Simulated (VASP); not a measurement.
# Li32O15 (a cell with a defect) in VASP: single point with PBE0

Aim: the single point of Li32O15 (a cell with a defect) with PBE0.

Program: VASP 6.6.1. These are calculated values, not measurements. Logs are shortened: lines on timing, memory, paths and dates and some standing lists are left out, and cuts for length are marked.

## Step 1: The cell of the first run

The cell holds a defect, 47 atoms: a = 7.933 Å, b = 7.933 Å, c = 7.933 Å, α = 109.47°, β = 109.47°, γ = 109.47°.

## Step 2: Single point, PBE0

Input file POSCAR:

```
Li32O15
1.0
   -4.5799670881      4.5799670881      4.5799670881
    4.5799670881     -4.5799670881      4.5799670881
    4.5799670881      4.5799670881     -4.5799670881
Li O
32 15
Direct
   -0.0028553007     -0.0060678919      0.2501248995
   -0.0026593681      0.2498835790     -0.0055330684
    0.0027463100      0.4967354607      0.7529471713
    0.0028518835      0.7526012884      0.4972296454
    0.2114774206     -0.0387752360     -0.0383759713
    0.2441899970      0.2496527887      0.7474025504
    0.2530438931      0.5056080289      0.5058774103
    0.2442770026      0.7469184606      0.2502616046
    0.4998833840     -0.0060694987      0.7473246523
    0.5000613788      0.2497975558      0.5387604778
    0.4999499311      0.5382852277      0.2501428195
    0.5001305089      0.7470417237     -0.0055643196
    0.7558688233      0.0027883444      0.5059081129
    0.7885947078      0.2497094814      0.2501805424
    0.7557880123      0.5055451191      0.0031021876
    0.7469832906      0.7524153671      0.7530001714
   -0.0028579138      0.0027561109      0.7474459230
    0.0028981915      0.2498474964      0.5060229573
    0.0026905952      0.5055523892      0.2501725089
   -0.0026868924      0.7469943999      0.0032327947
    0.2441799880     -0.0060271365      0.4970708086
    0.2115073473      0.2497265602      0.2501802786
    0.2442183524      0.4967876333     -0.0057107001
    0.2530380542      0.7469359115      0.7474376484
    0.5000052360     -0.0387419100      0.2501639368
    0.5000773919      0.2497991490     -0.0382625976
    0.4998602043      0.5054825399      0.7529249616
    0.5002076205      0.7526312151      0.5060666938
    0.7470297038     -0.0059888056     -0.0057139947
    0.7557884766      0.2496611840      0.7529446233
    0.7885243079      0.5382602867      0.5386560214
    0.7558149580      0.7524900066      0.2501692845
    0.0027027560      0.0011063288      0.0015095699
    0.0000319404      0.2497632399      0.7501703643
   -0.0026622471      0.4984243068      0.4988422785
    0.0000224912      0.7497651503      0.2501889082
    0.2513625787      0.0011078856      0.7528646469
    0.2513671305      0.2497679911      0.4988351455
    0.2513402275      0.4984170714      0.2501723941
    0.2513761665      0.7524458659      0.0015190438
    0.5000362354      0.0011216973      0.4988303886
    0.5000082731      0.4984161404      0.0015124613
    0.5000151555      0.7497687183      0.7501644053
    0.7486951447      0.0010811869      0.2501568333
    0.7486866116      0.2497654700      0.0015168485
    0.7486969143      0.4984331902      0.7475255002
    0.7486655729      0.7470565400      0.4988295391
```

Input file INCAR.step1:

```
SYSTEM = Li32O15
  PREC = Accurate
  ENCUT = 520
  EDIFF = 1E-5
  ISMEAR = -1
  SIGMA = 0.01
  LREAL = Auto
  LASPH = .True.
  NELM = 60
  ALGO = Normal
  ISIF = 2
  LWAVE = .True.
  LCHARG = .False.
  GGA = PE
  NELECT = 184.0
  NBANDS = 122
  LUSENCCL = .False.
```

Input file INCAR.step2:

```
SYSTEM = Li32O15
  PREC = Accurate
  ENCUT = 520
  EDIFF = 1E-7
  ISMEAR = -1
  SIGMA = 0.01
  LREAL = Auto
  LASPH = .True.
  NELM = 60
  ALGO = Normal
  ISIF = 2
  LWAVE = .False.
  LCHARG = .False.
  GGA = PE
  LHFCALC = .True.
  AEXX = 0.25
  PRECFOCK = Fast
  ISTART = 1
  NELECT = 184.0
  NBANDS = 122
  LUSENCCL = .False.
```

Input file KPOINTS:

```
regular mesh
0
Gamma
  1 1 1
  0 0 0
```

Potentials or basis: VASP PAW PBE potentials, release 64 (Li_sv, O).

Command:

```bash
$ cat potpaw_PBE.64/Li_sv/POTCAR potpaw_PBE.64/O/POTCAR > POTCAR
$ cp INCAR.step1 INCAR
$ mpirun -np 1 vasp_gam > vasp.out
$ cp INCAR.step2 INCAR
$ mpirun -np 1 vasp_gam > vasp.out
```

OUTCAR:

```text
SYSTEM = Li32O15
   PREC = Accurate
   ENCUT = 520
   EDIFF = 1E-7
   ISMEAR = -1
   LREAL = Auto
   LASPH = .True.
   NELM = 60
   ISIF = 2
   GGA = PE
   LHFCALC = .True.
   AEXX = 0.25
   PRECFOCK = Fast
   ISTART = 1
   NELECT = 184.0

 ion  position               nearest neighbor table
   1  0.997  0.994  0.250-  36 1.94  44 1.99  33 2.01  38 2.01  22 2.17  32 2.21  21 2.26  20 2.26
                            29 2.32  18 2.32
   2  0.997  0.250  0.994-  34 1.94  45 1.99  39 2.01  33 2.01  22 2.17  30 2.21  17 2.26  23 2.26
                            29 2.32  19 2.32
   3  0.003  0.497  0.753-  34 1.94  40 1.99  46 2.01  35 2.01  31 2.17  23 2.21  18 2.26  30 2.26
                            20 2.32  24 2.32
   4  0.003  0.753  0.497-  36 1.94  37 1.99  47 2.01  35 2.01  31 2.17  21 2.21  19 2.26  32 2.26
                            24 2.32  17 2.32
   5  0.211  0.961  0.962-  37 1.89  33 1.89  40 1.89  20 2.17  24 2.17  17 2.17
   6  0.244  0.250  0.747-  34 1.94  38 1.99  37 2.01  42 2.01  26 2.17  18 2.21  17 2.26  23 2.26
                            27 2.32  21 2.32
   7  0.253  0.506  0.506-  43 1.94  35 1.99  39 2.01  38 2.01  22 2.17  24 2.21  27 2.26  28 2.26
                            19 2.32  18 2.32
   8  0.244  0.747  0.250-  36 1.95  39 1.99  41 2.01  40 2.01  25 2.17  19 2.21  21 2.26  20 2.26
                            28 2.32  23 2.32
   9  0.500  0.994  0.747-  43 1.94  41 1.99  37 2.01  45 2.01  26 2.17  28 2.21  24 2.26  29 2.26
                            21 2.32  30 2.32
[... 65 lines left out ...]
  46  0.749  0.498  0.748-  10 1.89  31 1.89  15 1.99  20 1.99  16 2.01   3 2.01  30 2.01  27 2.01

  47  0.749  0.747  0.499-  31 1.89  11 1.89  17 1.99  13 1.99  28 2.01  32 2.01   4 2.01  16 2.01

  LATTYP: Found a body centered cubic cell.
 ALAT       =     9.1599341762

  Lattice vectors:

 A1 = (  -4.5799670881,   4.5799670881,   4.5799670881)
 A2 = (   4.5799670881,  -4.5799670881,   4.5799670881)
 A3 = (   4.5799670881,   4.5799670881,  -4.5799670881)

Analysis of symmetry for initial positions (statically):
=====================================================================
 Subroutine PRICEL returns:
 Original cell was already a primitive cell.

 Routine SETGRP: Setting up the symmetry group for a
 body centered cubic supercell.

 Subroutine GETGRP returns: Found  1 space group operations
 (whereof  1 operations were pure point group operations)
 out of a pool of 48 trial point group operations.

The static configuration has the point symmetry C_1 .

Analysis of symmetry for dynamics (positions and initial velocities):
=====================================================================
 Subroutine PRICEL returns:
 Original cell was already a primitive cell.

 Routine SETGRP: Setting up the symmetry group for a
 body centered cubic supercell.

 Subroutine GETGRP returns: Found  1 space group operations
 (whereof  1 operations were pure point group operations)
 out of a pool of 48 trial point group operations.

The dynamic configuration has the point symmetry C_1 .

 Subroutine INISYM returns: Found  1 space group operations
 (whereof  1 operations are pure point group operations),
 and found     1 'primitive' translations

----------------------------------------------------------------------------------------

                                     Primitive cell

  volume of cell :     384.2794

  direct lattice vectors                    reciprocal lattice vectors
    -4.579967088  4.579967088  4.579967088     0.000000000  0.109171090  0.109171090
     4.579967088 -4.579967088  4.579967088     0.109171090  0.000000000  0.109171090
     4.579967088  4.579967088 -4.579967088     0.109171090  0.109171090  0.000000000

  length of vectors
     7.932735694  7.932735694  7.932735694     0.154391236  0.154391236  0.154391236

  position of ions in fractional coordinates (direct lattice)
     0.997144699  0.993932108  0.250124900
     0.997340632  0.249883579  0.994466932
     0.002746310  0.496735461  0.752947171
     0.002851883  0.752601288  0.497229645
     0.211477421  0.961224764  0.961624029
     0.244189997  0.249652789  0.747402550
[... 39 lines left out ...]
     0.748696914  0.498433190  0.747525500
     0.748665573  0.747056540  0.498829539

  ion indices of the primitive-cell ions
   primitive index   ion index
                 1           1
                 2           2
                 3           3
                 4           4
                 5           5
                 6           6
[... 39 lines left out ...]
                46          46
                47          47

----------------------------------------------------------------------------------------

 KPOINTS: regular mesh

Automatic generation of k-mesh.
 Grid dimensions read from file:
 generate k-points for:    1    1    1

 Generating k-lattice:

  Cartesian coordinates                     Fractional coordinates (reciprocal lattice)
     0.000000000  0.109171090  0.109171090     1.000000000  0.000000000  0.000000000
     0.109171090  0.000000000  0.109171090     0.000000000  1.000000000  0.000000000
     0.109171090  0.109171090  0.000000000     0.000000000  0.000000000  1.000000000

  Length of vectors
     0.154391236  0.154391236  0.154391236

  Shift w.r.t. Gamma in fractional coordinates (k-lattice)
     0.000000000  0.000000000  0.000000000

 Subroutine IBZKPT returns following result:
 ===========================================

 Found      1 irreducible k-points:

 Following reciprocal coordinates:
            Coordinates               Weight
  0.000000  0.000000  0.000000      1.000000
   k-points           NKPTS =      1   k-points in BZ     NKDIM =      1   number of bands    NBANDS=    122
   number of dos      NEDOS =    301   number of ions     NIONS =     47
   total plane-waves  NPLWV = 216000
   dimension x,y,z NGX =    60 NGY =   60 NGZ =   60
   dimension x,y,z NGXF=   120 NGYF=  120 NGZF=  120
   ions per type =              32  15
   NGX,Y,Z   is equivalent  to a cutoff of  12.57, 12.57, 12.57 a.u.
   NGXF,Y,Z  is equivalent  to a cutoff of  25.15, 25.15, 25.15 a.u.
 SYSTEM =  Li32O15
   PREC   = accura    normal or accurate (medium, high low for compatibility)
   ISTART =      1    job   : 0-new  1-cont  2-samecut
   ICHARG =      0    charge: 1-file 2-atom 10-const
   ISPIN  =      1    spin polarized calculation?
   LNONCOLLINEAR =      F non collinear calculations
   LSORBIT =      F    spin-orbit coupling
   LASPH  =      T    aspherical Exc in radial PAW
   ENCUT  =  520.0 eV  38.22 Ry    6.18 a.u.  14.75 14.75 14.75*2*pi/ulx,y,z
   NELM   =     60;   NELMIN=  2; NELMDL=  0     # of ELM steps
   EDIFF  = 0.1E-06   stopping-criterion for ELM
   LREAL  =      T    real-space projection
   EDIFFG = 0.1E-05   stopping-criterion for IOM
   NSW    =      0    number of steps for IOM
   IBRION =     -1    ionic relax: 0-MD 1-quasi-New 2-CG
   NFREE  =      0    steps in history (QN), initial steepest desc. (CG)
   ISIF   =      2    stress and relaxation
   ISYM   =      3    0-nonsym 1-usesym 2-fastsym
   POTIM  = 0.5000    time-step for ionic-motion
   TEBEG  =    0.0;   TEEND  =   0.0 temperature during run
   PSTRESS=    0.0 pullay stress
   NELECT =     184.0000    total number of electrons
   NUPDOWN=      -1.0000    fix difference up-down
   EMIN   =  10.00;   EMAX   =-10.00  energy-range for DOS
   EFERMI =   0.00;   METHOD = LEGACY
   ISMEAR =    -1;   SIGMA  =   0.01  broadening in eV -4-tet -1-fermi 0-gaus
   EFERMI_NEDOS =   21; number of points for ismear=-14 and -15
   IALGO  =     38    algorithm
   IMIX   =      1    mixing-type and parameters
     AMIX     =   0.40;   BMIX     =  1.00
     AMIX_MAG =   1.60;   BMIX_MAG =  1.00
  volume/ion in A,a.u.               =       8.18        55.18
  Fermi-wavevector in a.u.,A,eV,Ry     =   1.280752  2.420271 22.317990  1.640326
  Thomas-Fermi vector in A             =   2.413162
   LORBIT       =      0    0 simple, 1 ext, 2 COOP (PROOUT), +10 PAW based schemes
   GGA     = PE    functional components
   LHFCALC =     T    Hartree Fock is set to
   PRECFOCK=fast      Normal, Fast or Accurate (Low or Medium for compatibility)
   ENCUT4O =  -1.0   cutoff for four orbital integrals eV
   NKREDX  =     1    reduce k-point grid by
   NKREDY  =     1    reduce k-point grid by
   NKREDZ  =     1    reduce k-point grid by
   AEXX    =    0.2500 exact exchange contribution
   HFSCREEN=    0.0000 screening length (either q_TF or 0.3 A-1)
   HFSCREENC=   0.0000 screening length for correlation (either q_TF or 0.3 A-1)
   ENCUTFOCK=  -1.0 apply spherical cutoff to Coloumb kernel
   IVDW    =     0    specifies the selected vdW correction
   LEPSILON=     F    determine dielectric tensor
   LRPA    =     F    only Hartree local field effects (RPA)
 non-spin polarized calculation
  energy-cutoff  :      520.00
  volume of cell :      384.28
 maximum number of plane-waves:      5213
 NGX is ok and might be reduce to    60
  NGX = 30; NGY = 30; NGZ = 30

 number of electron     184.0000012 magnetization

 Free energy of the ion-electron system (eV)
  ---------------------------------------------------
  ext. energy  EPLUGINS =         0.00000000
  ---------------------------------------------------
  free energy    TOTEN  =      -275.75285602 eV

  energy without entropy =     -275.75285602  energy(sigma->0) =     -275.75285602

 E-fermi :   0.0523     XC(G=0):  -7.4872

 val. band max:       -0.2927110947   @ k =   0.0000   0.0000   0.0000
 cond. band min:       4.6737642597   @ k =   0.0000   0.0000   0.0000
 fundamental gap:      4.9664753544
 Fermi energy:         0.0522995118

 k-point     1 :       0.0000    0.0000    0.0000
  band No.  band energies     occupation
      1     -45.7832      2.00000
      2     -45.7493      2.00000
      3     -45.7493      2.00000
      4     -45.7491      2.00000
      5     -45.7368      2.00000
      6     -45.7367      2.00000
[... 96 lines left out ...]
    103      10.0741      0.00000
    104      10.4270      0.00000
 [bands above 104 left out]

------------------------ aborting loop because EDIFF is reached ----------------------------------------

  FORCE on cell =-STRESS in cart. coord.  units (eV):
  Direction    XX          YY          ZZ          XY          YZ          ZX
  --------------------------------------------------------------------------------------
  -------------------------------------------------------------------------------------
  Total       -7.6347617     -7.6323414     -7.6396218      0.0528484      0.0480424      0.0563818
  in kB      -31.8316393    -31.8215484    -31.8519027      0.2203411      0.2003033      0.2350728
  external PRESSURE =     -31.8350302 kB  Pullay stress =       0.0000000 kB

 VOLUME and BASIS-vectors are now :
 -----------------------------------------------------------------------------
  energy-cutoff  :      520.00
  volume of cell :      384.28
      direct lattice vectors                 reciprocal lattice vectors
    -4.579967088  4.579967088  4.579967088     0.000000000  0.109171090  0.109171090
     4.579967088 -4.579967088  4.579967088     0.109171090  0.000000000  0.109171090
     4.579967088  4.579967088 -4.579967088     0.109171090  0.109171090  0.000000000

 POSITION                                       TOTAL-FORCE (eV/Angst)
 -----------------------------------------------------------------------------------
      1.13085      1.16028      7.97350         0.001749      0.000283     -0.000305
      1.13130      7.97795      1.15762         0.001931     -0.001512     -0.000775
      5.71093      1.18602     -1.16086         0.001617      0.001465      0.000039
      5.71112     -1.15653      1.18266         0.002811      0.000351      0.000977
      7.83802      0.97039      0.96673        -0.012507     -0.015749     -0.014125
      3.44810      3.39806     -1.16130        -0.001512     -0.001375      0.001261
[... 39 lines left out ...]
      2.27744      4.56984      2.28817        -0.008939     -0.009827     -0.000234
      2.27725      2.29199      4.56574        -0.008243     -0.001036     -0.006975
 -----------------------------------------------------------------------------------
    total drift:                                0.003339     -0.010020      0.014576

  FREE ENERGIE OF THE ION-ELECTRON SYSTEM (eV)
  ---------------------------------------------------
  free  energy   TOTEN  =      -275.7528560211 eV

  energy  without entropy=     -275.7528560211  energy(sigma->0) =     -275.75285602
```

Run time: 4.3 min. Hardware: 1 × NVIDIA H100 80GB with 1 thread of AMD EPYC 7R13 (Zen 3), shared host; peak memory 1.4 GiB.

Results:

```
Free energy   : -275.7529 eV
Largest force : 0.026 eV/Å
```

Forces on the atoms (eV/Å):
```
Li   0.002  0.000  0.000
Li   0.002 -0.002 -0.001
Li   0.002  0.001  0.000
Li   0.003  0.000  0.001
Li  -0.013 -0.016 -0.014
Li  -0.002 -0.001  0.001
Li   0.002  0.000 -0.001
Li   0.000 -0.003  0.001
Li  -0.001  0.001  0.002
Li   0.016  0.013 -0.014
Li   0.011 -0.015  0.015
Li   0.001 -0.001  0.000
Li   0.000  0.000  0.001
Li  -0.012  0.014  0.016
Li   0.000  0.002  0.001
Li   0.002  0.000  0.002
Li  -0.004 -0.001  0.001
Li  -0.002  0.002 -0.001
Li  -0.003  0.001  0.002
Li  -0.002  0.001 -0.002
Li   0.001  0.000 -0.001
Li   0.015 -0.015 -0.014
Li   0.002  0.001  0.000
Li  -0.002 -0.001 -0.001
Li  -0.017  0.014 -0.014
Li  -0.012 -0.016  0.014
Li  -0.001  0.000  0.001
Li   0.001 -0.003 -0.001
Li  -0.001  0.001 -0.001
Li   0.001  0.000  0.002
Li   0.014  0.014  0.015
Li   0.002  0.000  0.002
O    0.000  0.008  0.007
O    0.000  0.005 -0.005
O    0.000 -0.008 -0.008
O   -0.001  0.005 -0.005
O    0.008  0.007  0.000
O   -0.008  0.000  0.008
O   -0.008  0.008  0.001
O    0.009  0.000  0.008
O   -0.001 -0.008  0.008
O   -0.001  0.007 -0.007
O   -0.001  0.006 -0.005
O    0.010 -0.009  0.000
O    0.008 -0.001 -0.008
O   -0.009 -0.010  0.000
O   -0.008 -0.001 -0.007
```

Levels at points of the mesh, in eV from the Fermi level:
| k point | band 88 | band 89 | band 90 | band 91 | band 92 | band 93 | band 94 | band 95 | band 96 | band 97 |
| --- | --- | --- | --- | --- | --- | --- | --- | --- | --- | --- |
| (0.00, 0.00, 0.00) | -0.75 | -0.69 | -0.35 | -0.35 | -0.34 | 4.62 | 7.29 | 7.46 | 7.46 | 8.74 |

Caveat: the k points lie up to 0.97 Å⁻¹ apart, too coarse for converged energies, forces and pressures; the cell carries a net charge on a neutralising background, which shifts energy and pressure; the cell is charged against a uniform background, so pressure and absolute levels hang on convention; the cutoff is under 1.25 times the usual one of these potentials, so pressure, stress and relaxed cells hold a basis-set (Pulay) error; the PAW data sets were made with another functional, which shifts forces and pressure a little.
